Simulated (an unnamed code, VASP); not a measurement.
**Cross-check of BiBrO between VASP and the unnamed code**

Wanted: the spread between two codes on one cell, functional and k mesh. The cell is taken from a series of runs on this material, whose earlier steps may have relaxed, scaled, displaced or heated it; both programs get it as it stands.

Method: plane waves, with VASP 6.6.1 beside it; HSE06, in the unnamed code.

## 1. The starting structure

It takes space group P4/nmm (No. 129, tetragonal). Conventional cell: a = 3.916 Å, b = 3.916 Å, c = 8.077 Å, α = 90.00°, β = 90.00°, γ = 90.00°. Bi has 4 O at 2.32 Å and 4 Br at 3.16 Å nearest. Nearest to Br lie 4 Bi at 3.16 Å. O has 4 Bi at 2.32 Å nearest. Farther neighbours and most contacts between anions are not listed.

## 2. The unnamed code: single point, HSE06

The unnamed code runs on its default PAW (the set named soft_2) files.

With cell and atoms fixed, the geometry can't cause a difference; cores, projectors, grids and the points listed under the comparison can.

Contents of input.yaml:

```yaml
crystal:
  lattice:
    - [3.916, 0.0, 0.0]
    - [0.0, 3.916, 0.0]
    - [0.0, 0.0, 8.077]
  atoms:
    - { symbol: Bi, position: [0.0, 0.5, 0.1545938057] }
    - { symbol: Bi, position: [0.5, 0.0, 0.8454061943] }
    - { symbol: Br, position: [0.0, 0.5, 0.6567173537] }
    - { symbol: Br, position: [0.5, 0.0, 0.3432826463] }
    - { symbol: O, position: [0.0, 0.0, 0.0] }
    - { symbol: O, position: [0.5, 0.5, 0.0] }
kpoints:
  mp_grid: { grid: [4, 4, 2] }
  band_path:
    path:
      - [0.0, 0.0, 0.0]
      - [0.0, 0.5, 0.0]
      - [0.5, 0.5, 0.0]
      - [0.0, 0.0, 0.5]
      - [0.0, 0.5, 0.5]
      - [0.5, 0.5, 0.5]
      - [0.0, 0.4, 0.5]
    npoints: 1
hamiltonian:
  xc: hse06
scf:
  occupations: { method: gaussian, width: 0.02 }
  n_extra_bands: 7
output:
  eigenvalues: true
  populations: true
  write_density: true
  write_potential: true
  elf: true
  volumetric_format: npy
```

Launch:

```sh
$ dft run input.yaml --threads 8 --pin off --max-ram 16384MiB --backend cpu --events-out ev --progress --plain --runs-dir out
```

Numbers of over 12 decimals in the logs are rounded to 6 here.

The log of the run:

```text
scf.n_extra_bands = 7 over 28 filled bands (N_el = 56.0): the run solves 35 bands
Engine: dft, aarch64-unknown-linux-gnu
Pseudopotentials: kind: paw
Pseudopotential: Bi, paw, valence charge 15, recommended cutoff 420 eV (normal), Bi.paw
Pseudopotential: Br, paw, valence charge 7, recommended cutoff 420 eV (normal), Br.paw
Pseudopotential: O, paw, valence charge 6, recommended cutoff 420 eV (normal), O.paw
Functional definition: HSE06
  parameter a = 0.25
  parameter omega = 0.11/bohr
  exchange = pbe_x - a*pbe_x_sr(omega) + a*exact_x_sr(omega)
  correlation = pbe_c
Crystal: 6 atoms, lattice volume = 123.861 Å³
Basis set: ecut = 420 eV, 2419 PW (Γ)
Bands: 35, of which v1, the nominal top of the filled ones, is band 28 counted from 1 (27 counted from 0)
Symmetry: 16 space group operations
Space group: P4/nmm (ITA 129), of the structure as read, at distance tolerance 5.0e-5 Å
k-points: 12 of 32
Non-local potential: Bi, projectors of the file, l = 0: 2, l = 1: 2, l = 2: 2, l = 3: 2
Non-local potential: Br, projectors of the file, l = 0: 2, l = 1: 2, l = 2: 2
Non-local potential: O, projectors of the file, l = 0: 2, l = 1: 2, l = 2: 1
PAW form: soft (Blöchl's): semilocal exchange-correlation on the pseudo side does not see the compensation charge
PAW frozen core: Bi, regenerated for the run's functional, and the local potential with it (the file was generated under x = pbe(κ = 0.804, μ = 0.219515), c = pbe(β = 0.066725))
PAW frozen core: Br, regenerated for the run's functional, and the local potential with it (the file was generated under x = pbe(κ = 0.804, μ = 0.219515), c = pbe(β = 0.066725))
PAW frozen core: O, regenerated for the run's functional, and the local potential with it (the file was generated under x = pbe(κ = 0.804, μ = 0.219515), c = pbe(β = 0.066725))
PAW one-centre angular grid: Bi, 590 points (default); XC on 64 Gauss nodes
PAW one-centre angular grid: Br, 110 points (default); XC on 64 Gauss nodes
PAW one-centre angular grid: O, 110 points (default); XC on 96 Gauss nodes
Initial density: superposition of atomic densities (neutral atoms: chi_scale 0, normalization atom), corrected by the library's trained network
Initial wavefunctions: pseudopotential atomic-orbital guess
Functional: x = pbe(κ = 0.804, μ = 0.219515), c = pbe(β = 0.066725), warm-up for x = pbe(κ = 0.804, μ = 0.219515) + 0.25 (exact − pbe) at short range (hse, ω = 0.207870 Å⁻¹), c = pbe(β = 0.066725); HSE06 as pw.x's `hse` composes it (authors' and Libxc's form: `xc: wpbeh`)
SCF iter   1: F=—  HF=-31495.986868 eV  |F-HF|=—  |Δ(HF+E_count)|=         —  Δρ=2.01e-3  dr2=8.94e-3  ethr=1.77e-3  ⟨swp⟩=13.8  Hψ=1862  notcnv=0
preconditioner: auto → none  [insulator: Δε(μ)=2.230 eV  Ē_g=17.061 eV  σ=0.020 eV  W_gap=1.00  n_scr=30 (ndim 8)  ℏωp=25.0 eV  f_vac=0.003  D(μ)=0.00/eV (n_scr^D=0)]
SCF iter   2: F=—  HF=-31495.989164 eV  |F-HF|=—  |Δ(HF+E_count)|=   2.30e-3  Δρ=8.57e-4  dr2=9.91e-4  ethr=1.60e-5  ⟨swp⟩=5.8  Hψ=1347  notcnv=0  defer=9
SCF iter   3: F=-31495.989420 eV  HF=-31495.989473 eV  |F-HF|=5.23e-5  |Δ(HF+E_count)|=   3.08e-4  Δρ=2.15e-4  dr2=1.06e-4  ethr=1.77e-6  ⟨swp⟩=3.6  Hψ=962  notcnv=0  defer=6
SCF 1 stopped early in 3 iterations: F = -31495.989420 eV  dr2 = 1.06e-4
  greatest PAW one-centre occupation: 0.991 electrons in one spin orbital (limit 2), on the Bi atom at site 1 (counted from 0), in its partial waves of l = 2
Initial density: handed on by an earlier stage of this run
Initial wavefunctions: those handed on with the density
Functional: x = pbe(κ = 0.804, μ = 0.219515) + 0.25 (exact − pbe) at short range (hse, ω = 0.207870 Å⁻¹), c = pbe(β = 0.066725); HSE06 as pw.x's `hse` composes it (authors' and Libxc's form: `xc: wpbeh`)
Exchange kernel: α = 0.2500, screened, ω = 0.2079 Å⁻¹, Wigner–Seitz truncation, v(0) = 1033.7252 eV·Å³, q-mesh 4×4×2, nearest image of the exchange supercell L = 15.66 Å, pair-density grid 24×24×40, without the augmentation charges, whose exchange is taken in its separable form by FFT convolution over the k-point mesh (sized by the pseudopotential files, 27×27×54 at the most), smooth part of the exact exchange by density-matrix convolution
Frozen-core exchange: fock
SCF iter   1: F=—  HF=-31506.450994 eV  |F-HF|=—  |Δ(HF+E_count)|=         —  Δρ=7.28e-3  dr2=7.23e-2  ethr=1.90e-6  ⟨swp⟩=9.1  Hψ=2136  notcnv=0
preconditioner: auto → none  [insulator: Δε(μ)=3.203 eV  Ē_g=19.133 eV  σ=0.020 eV  W_gap=1.00  n_scr=30 (ndim 8)  ℏωp=25.0 eV  f_vac=0.004  D(μ)=0.00/eV (n_scr^D=0)]
SCF iter   2: F=—  HF=-31506.432111 eV  |F-HF|=—  |Δ(HF+E_count)|=   1.89e-2  Δρ=5.14e-3  dr2=2.39e-2  ethr=1.90e-6  ⟨swp⟩=4.7  Hψ=1526  notcnv=0
SCF iter   3: F=—  HF=-31506.429396 eV  |F-HF|=—  |Δ(HF+E_count)|=   2.72e-3  Δρ=2.28e-3  dr2=1.50e-2  ethr=1.90e-6  ⟨swp⟩=4.4  Hψ=1454  notcnv=0
SCF iter   4: F=—  HF=-31506.446363 eV  |F-HF|=—  |Δ(HF+E_count)|=   1.70e-2  Δρ=1.35e-3  dr2=2.97e-3  ethr=1.90e-6  ⟨swp⟩=4.2  Hψ=1566  notcnv=0  defer=1
iter 5 solved again at ethr=3.81e-8 eV; its pass at ethr=1.90e-6 eV (dr2=2.14e-5 eV) is discarded
SCF iter   5: F=—  HF=-31506.445568 eV  |F-HF|=—  |Δ(HF+E_count)|=   7.95e-4  Δρ=1.86e-4  dr2=1.12e-4  ethr=3.81e-8  ⟨swp⟩=3.2  Hψ=2008  notcnv=0
SCF iter   6: F=—  HF=-31506.446183 eV  |F-HF|=—  |Δ(HF+E_count)|=   6.15e-4  Δρ=4.59e-4  dr2=3.87e-4  ethr=3.81e-8  ⟨swp⟩=4.5  Hψ=1425  notcnv=0
SCF iter   7: F=-31506.446103 eV  HF=-31506.446110 eV  |F-HF|=7.06e-6  |Δ(HF+E_count)|=   7.31e-5  Δρ=5.77e-5  dr2=1.17e-5  ethr=3.81e-8  ⟨swp⟩=4.0  Hψ=1191  notcnv=0
SCF 2 stopped early in 7 iterations: F = -31506.446103 eV  dr2 = 1.17e-5
hybrid outer 1: dexx = +2.138e-2 eV, tail = 8.22e-5 eV
Exchange kernel: α = 0.2500, screened, ω = 0.2079 Å⁻¹, Wigner–Seitz truncation, v(0) = 1033.7252 eV·Å³, q-mesh 4×4×2, nearest image of the exchange supercell L = 15.66 Å, pair-density grid 24×24×40, without the augmentation charges, whose exchange is taken in its separable form by FFT convolution over the k-point mesh (sized by the pseudopotential files, 27×27×54 at the most), smooth part of the exact exchange by density-matrix convolution
Frozen-core exchange: fock
SCF iter   1: F=—  HF=-31506.445968 eV  |F-HF|=—  |Δ(HF+E_count)|=         —  Δρ=7.33e-5  dr2=8.76e-6  ethr=7.33e-7  ⟨swp⟩=5.0  Hψ=948  notcnv=0
preconditioner: auto → none  [insulator: Δε(μ)=3.169 eV  Ē_g=19.152 eV  σ=0.020 eV  W_gap=1.00  n_scr=30 (ndim 8)  ℏωp=25.0 eV  f_vac=0.004  D(μ)=0.00/eV (n_scr^D=0)]
iter 2 solved again at ethr=4.05e-10 eV; its pass at ethr=1.42e-8 eV (dr2=2.27e-7 eV) is discarded
SCF iter   2: F=—  HF=-31506.445968 eV  |F-HF|=—  |Δ(HF+E_count)|=   2.95e-7  Δρ=2.15e-5  dr2=4.23e-7  ethr=4.05e-10  ⟨swp⟩=3.3  Hψ=2005  notcnv=0  defer=2
SCF iter   3: F=—  HF=-31506.445969 eV  |F-HF|=—  |Δ(HF+E_count)|=   1.29e-6  Δρ=1.57e-5  dr2=5.03e-7  ethr=4.05e-10  ⟨swp⟩=4.3  Hψ=1204  notcnv=0  defer=3
SCF iter   4: F=-31506.445969 eV  HF=-31506.445969 eV  |F-HF|=4.52e-9  |Δ(HF+E_count)|=   9.11e-8  Δρ=2.30e-6  dr2=7.43e-9  ethr=4.05e-10  ⟨swp⟩=3.2  Hψ=865  notcnv=0  defer=1
SCF 3 converged in 4 iterations: F = -31506.445969 eV  dr2 = 7.43e-9
hybrid outer 2: dexx = +1.377e-6 eV, tail = 3.93e-8 eV, Δε = 2.24e-3 eV (about 5.61e-5 eV left of the loop's levels)
NSCF: frozen V_eff on 7 k-points
hybrid SCF converged: 2 outer / 11 inner (+3 warm-up), last move |dexx| = 1.38e-6 eV, tail = 3.93e-8 eV
Stability not checked: this state was not tested for a lower state beside it, because the functional holds exact exchange (a hybrid, or Hartree-Fock), whose exchange loop this test does not read (fock_operator; see scf.lower_state_search)
Free energy (F): -31506.445969 eV
Frozen-core exchange: fock
Harris-Foulkes:  -31506.445969 eV  (|F-HF|=4.52e-9)
Internal energy: -31506.445969 eV  (E = F + TS)
E sigma→0 (E₀):  -31506.445969 eV
Fermi energy:    8.412421 eV
--- Per-component energies (eV) ---
  E_band       = -318.109657
  E_kinetic    = 1218.771310
  E_local      = -5462.621514  (includes V_loc(G=0)·N_el)
  E_nonlocal   = 1366.552127
  E_hartree    = 2006.181789
  E_xc         = -779.941088
  E_vxc        = -548.707736  (∫ρ·V_xc dr)
  E_exx        = -135.045130  (= α·E_x^exact, valence–valence)
  E_paw        = -26214.738522  (= ΣΔE_a)
  E_vpaw       = -634.377239  (= ΣTr[D̂ρ^β])
  E_aug_tail   = 0.004002  (compensation charges beyond the density's cutoff)
  E_ewald      = -3505.132092
  E_core_change = -0.476852  (= ΣΔE_core)
  E_smearing   = -0.000000  (= −TS)
  E_closure    = -0.000000  (closes the sum)
  Σ components = -31506.445969   (vs F -31506.445969, Δ=0.00e0)
--- Band table (eV; the first three rows and the last of 12) ---
  k-point 0: bands = [... 24 lower, 5.6910, 5.9298, 5.9298, 6.1891, 10.2750, 11.1633, 13.0120, 13.0120, ... 3 higher]
  k-point 1: bands = [... 24 lower, 5.8025, 6.2539, 6.2539, 6.6979, 9.9966, 10.4784, 12.8409, 12.8409, ... 3 higher]
  k-point 2: bands = [... 24 lower, 6.0958, 6.3697, 6.4391, 6.7223, 11.8872, 12.2132, 12.2575, 12.7193, ... 3 higher]
  k-point 11: bands = [... 24 lower, 5.5720, 5.5720, 5.6139, 5.6139, 12.0194, 12.0194, 13.4297, 13.4297, ... 3 higher]
--- Löwdin populations: 6 sites ---
  site symbol       q [e]
     0     Bi     13.6191
     1     Bi     13.6191
     2     Br      7.4017
     3     Br      7.4017
     4      O      6.8559
     5      O      6.8559
  spilling = 0.004404 (of n_electrons = 56.000000)
```

It took 22 s on 8 threads of Arm Neoverse V1, shared host; peak memory 1.8 GiB.

In the SCF lines HF is the Harris–Foulkes energy and dr2 the Hartree energy of the density residual, in eV; the loop may stop once dr2 is under the threshold and the program's other checks hold. Hψ counts applications of the Hamiltonian.

## 3. VASP: single point, HSE06

The same cell, functional, mesh and smearing now go to VASP, with its own data sets.

Lines of VASP's logs that name or quote its potential files are left out.

The run reads the wave functions of an earlier VASP run, which isn't shown here.

Contents of INCAR:

```
SYSTEM = BiBrO
PREC = Accurate
ENCUT = 520
EDIFF = 1E-06
NELM = 100
ISMEAR = 0
SIGMA = 0.02
LREAL = .FALSE.
ALGO = Normal
LHFCALC = .TRUE.
AEXX = 0.25
GGA = PE
HFSCREEN = 0.208
LASPH = .TRUE.
NBANDS = 34
PRECFOCK = Fast
LORBIT = 11
LWAVE = .FALSE.
LCHARG = .FALSE.
KPAR = 4
NCORE = 2
ISIF = 2
```

Contents of POSCAR:

```
BiBrO
1.0
    3.9160000000      0.0000000000      0.0000000000
    0.0000000000      3.9160000000      0.0000000000
    0.0000000000      0.0000000000      8.0770000000
Bi Br O
2 2 2
Direct
    0.0000000000      0.5000000000      0.1545938057
    0.5000000000      0.0000000000      0.8454061943
    0.0000000000      0.5000000000      0.6567173537
    0.5000000000      0.0000000000      0.3432826463
    0.0000000000      0.0000000000      0.0000000000
    0.5000000000      0.5000000000      0.0000000000
```

Contents of KPOINTS:

```
Automatic mesh
0
Gamma
4 4 2
0 0 0
```

PAW data sets: Bi_d, Br and O (PBE family, release 64).

Launch:

```sh
$ mpirun -np 8 vasp_std
```

The log of the run:

```text
[banner, memory and clock lines left out]
running    8 mpi-ranks, on    1 nodes
 distrk:  each k-point on    2 cores,    4 groups
 distr:  one band on    2 cores,    1 groups

 POSCAR found type information on POSCAR BiBrO
 POSCAR found :  3 types and       6 ions
 LDA part: xc-table for (Slater+PW92), standard interpolation
 found WAVECAR, reading the header
 POSCAR, INCAR and KPOINTS ok, starting setup
 FFT: planning ... GRIDC
 FFT: planning ... GRID_SOFT
 FFT: planning ... GRID
 reading WAVECAR
 the WAVECAR file was read successfully
 initial charge from wavefunction
 entering main loop
       N       E                     dE             d eps       ncg     rms          rms(c)
DAV:   1    -0.344296678360E+02   -0.34430E+02   -0.10222E+00  1016   0.856E+00    0.103E+00
DAV:   2    -0.344464874539E+02   -0.16820E-01   -0.12142E-01   890   0.200E+00    0.751E-01
DAV:   3    -0.344425907442E+02    0.38967E-02   -0.11890E-02  1204   0.780E-01    0.459E-01
DAV:   4    -0.344416744957E+02    0.91625E-03   -0.19915E-03   884   0.284E-01    0.270E-01
DAV:   5    -0.344413900262E+02    0.28447E-03   -0.83044E-04  1022   0.183E-01    0.154E-01
DAV:   6    -0.344413030059E+02    0.87020E-04   -0.60044E-05  1130   0.657E-02    0.925E-02
DAV:   7    -0.344412725616E+02    0.30444E-04   -0.32907E-05  1006   0.455E-02    0.530E-02
DAV:   8    -0.344412675056E+02    0.50559E-05   -0.13313E-05   986   0.252E-02    0.299E-02
DAV:   9    -0.344412665941E+02    0.91158E-06   -0.29439E-06   738   0.138E-02
   1 F= -.34441267E+02 E0= -.34441267E+02  d E =-.772728E-14
```

OUTCAR, selected parts (step 3):

```text
ion  position               nearest neighbor table
   1  0.000  0.500  0.155-   5 2.32   6 2.32   5 2.32   6 2.32   4 3.16   4 3.16   4 3.16   4 3.16
                             2 3.73   2 3.73   2 3.73   2 3.73
   2  0.500  0.000  0.845-   5 2.32   6 2.32   6 2.32   5 2.32   3 3.16   3 3.16   3 3.16   3 3.16
                             1 3.73   1 3.73   1 3.73   1 3.73
   3  0.000  0.500  0.657-   2 3.16   2 3.16   2 3.16   2 3.16
   4  0.500  0.000  0.343-   1 3.16   1 3.16   1 3.16   1 3.16
   5  0.000  0.000  0.000-   1 2.32   2 2.32   1 2.32   2 2.32
   6  0.500  0.500  0.000-   1 2.32   2 2.32   2 2.32   1 2.32

  LATTYP: Found a simple tetragonal cell.
 ALAT       =     3.9160000000
 C/A-ratio  =     2.0625638407

 Subroutine GETGRP returns: Found 16 space group operations
 (whereof  8 operations were pure point group operations)

The static configuration has the point symmetry D_2d.
 The point group associated with its full space group is D_4h.

 Found     12 irreducible k-points:

   k-points           NKPTS =     12   k-points in BZ     NKDIM =     32   number of bands    NBANDS=     34

   dimension x,y,z NGX =    30 NGY =   30 NGZ =   60
   dimension x,y,z NGXF=    60 NGYF=   60 NGZF=  120

   ENCUT  =  520.0 eV  38.22 Ry    6.18 a.u.   7.28  7.28 15.02*2*pi/ulx,y,z

   NELECT =      56.0000    total number of electrons

 k-points in reciprocal lattice and weights: Automatic mesh
   0.00000000  0.00000000  0.00000000       0.031
   0.25000000  0.00000000  0.00000000       0.125
   0.50000000  0.00000000  0.00000000       0.062
   0.25000000  0.25000000  0.00000000       0.125
   0.50000000  0.25000000  0.00000000       0.125
   0.50000000  0.50000000  0.00000000       0.031
   0.00000000  0.00000000  0.50000000       0.031
   0.25000000  0.00000000  0.50000000       0.125
   0.50000000  0.00000000  0.50000000       0.062
   0.25000000  0.25000000  0.50000000       0.125
   0.50000000  0.25000000  0.50000000       0.125
   0.50000000  0.50000000  0.50000000       0.031

  exchange ACFDT corr.  =         0.00000000  see jH, gK, PRB 81, 115126

 average (electrostatic) potential at core
       1-100.0526       2-100.0526       3 -56.1681       4 -56.1681       5 -63.8545
       6 -63.8545

 E-fermi :   3.5706

 k-point     1 :       0.0000    0.0000    0.0000
  band No.  band energies     occupation
    ...
     24       2.3337      2.00000
     25       2.3337      2.00000
     26       2.5734      2.00000
     27       2.5734      2.00000
     28       2.8223      2.00000
     29       6.9157      0.00000
     30       7.7999      0.00000
     31       9.6643      0.00000
     32       9.6643      0.00000
     33      11.4853      0.00000
    ...

 k-point     2 :       0.2500    0.0000    0.0000
  band No.  band energies     occupation
    ...
     24       2.5337      2.00000
     25       2.7380      2.00000
     26       3.0087      2.00000
     27       3.0840      2.00000
     28       3.3609      2.00000
     29       8.5296      0.00000
     30       8.8511      0.00000
     31       8.9074      0.00000
     32       9.3740      0.00000
     33       9.9375      0.00000
    ...

 k-point     3 :       0.5000    0.0000    0.0000
  band No.  band energies     occupation
    ...
     24       2.3404      2.00000
     25       2.8458      2.00000
     26       2.8458      2.00000
     27       3.4389      2.00000
     28       3.4389      2.00000
     29       8.9427      0.00000
     30       8.9427      0.00000
     31       9.4962      0.00000
     32       9.4962      0.00000
     33      10.1999      0.00000
    ...

  Total        0.5223661      0.5223661      0.8301842      0.0000000      0.0000000      0.0000000
  in kB        6.7569408      6.7569408     10.7386481      0.0000000      0.0000000      0.0000000
  external PRESSURE =       8.0841765 kB  Pullay stress =       0.0000000 kB

  energy-cutoff  :      520.00
  volume of cell :      123.86
      direct lattice vectors                 reciprocal lattice vectors
     3.916000000  0.000000000  0.000000000     0.255362615  0.000000000  0.000000000
     0.000000000  3.916000000  0.000000000     0.000000000  0.255362615  0.000000000
     0.000000000  0.000000000  8.077000000     0.000000000  0.000000000  0.123808345

 POSITION                                       TOTAL-FORCE (eV/Angst)
 -----------------------------------------------------------------------------------
      0.00000      1.95800      1.24865        -0.000000     -0.000000     -0.232051
      1.95800      0.00000      6.82835        -0.000000     -0.000000      0.232051
      0.00000      1.95800      5.30431         0.000000     -0.000000     -0.002263
      1.95800      0.00000      2.77269        -0.000000     -0.000000      0.002263
      0.00000      0.00000      0.00000        -0.000000     -0.000000      0.000000
      1.95800      1.95800      0.00000        -0.000000      0.000000      0.000000
 -----------------------------------------------------------------------------------
    total drift:                                0.000007      0.000001      0.000001

  FREE ENERGIE OF THE ION-ELECTRON SYSTEM (eV)
  ---------------------------------------------------
  free  energy   TOTEN  =       -34.4412665941 eV

  energy  without entropy=      -34.4412665941  energy(sigma->0) =      -34.44126659

 total charge
# of ion       s       p       d       tot
------------------------------------------
    1        1.699   0.795  10.018  12.512
    2        1.699   0.795  10.018  12.512
    3        1.609   3.291   0.011   4.912
    4        1.609   3.291   0.011   4.912
    5        1.578   3.448   0.000   5.027
    6        1.578   3.448   0.000   5.027
--------------------------------------------------
tot          9.773  15.070  20.057  44.901

[... 3 further parts left out ...]
```

The run ends at a pressure of 0.81 GPa, with forces up to 0.23 eV/Å.

## 4. Differences

Known differences besides the potentials themselves: exact exchange at q = 0 is treated differently, which shows on coarse meshes; VASP keeps PBE cores, the unnamed code makes them for the functional; the cutoff is 420 eV in the unnamed code and 520 eV in VASP; VASP takes a coarser grid for exact exchange (PRECFOCK = Fast). Total energies have different zeros and are not compared.

The two programs side by side:

```tsv
quantity	unnamed code	VASP	difference
gap on the k mesh (eV)	3.169	3.175	-0.006
```

A gap on the mesh is an upper bound, since the band edges may lie between its points; neither run holds spin-orbit coupling, which can move the band edges of a compound of Bi.

## 5. Outcome

```yaml
difference_in_gap_on_the_k_mesh_single_point_hse06: -0.0061 eV
```

What this shows: The difference in gap on the k mesh is -0.0061 eV (single point, HSE06), within the 0.08 eV picked in this series as the mark of a large difference. How closely two codes agree says nothing of how well the functional describes the real material.

[Lines on the potential files, build, host, timing and source positions are cut from VASP's logs without a mark.]

[Logs are printed without paths, hosts, clocks, repeated set-up lines and the standing remarks that a program may print on its own settings, such as how far it seeks lower states.]

[Hosts, paths, dates, database ids (printed as entryN), source tags and the programs' standing remarks are cut or masked in the printed files.]

[VASP runs that did not converge can be left out without a line of their own.]
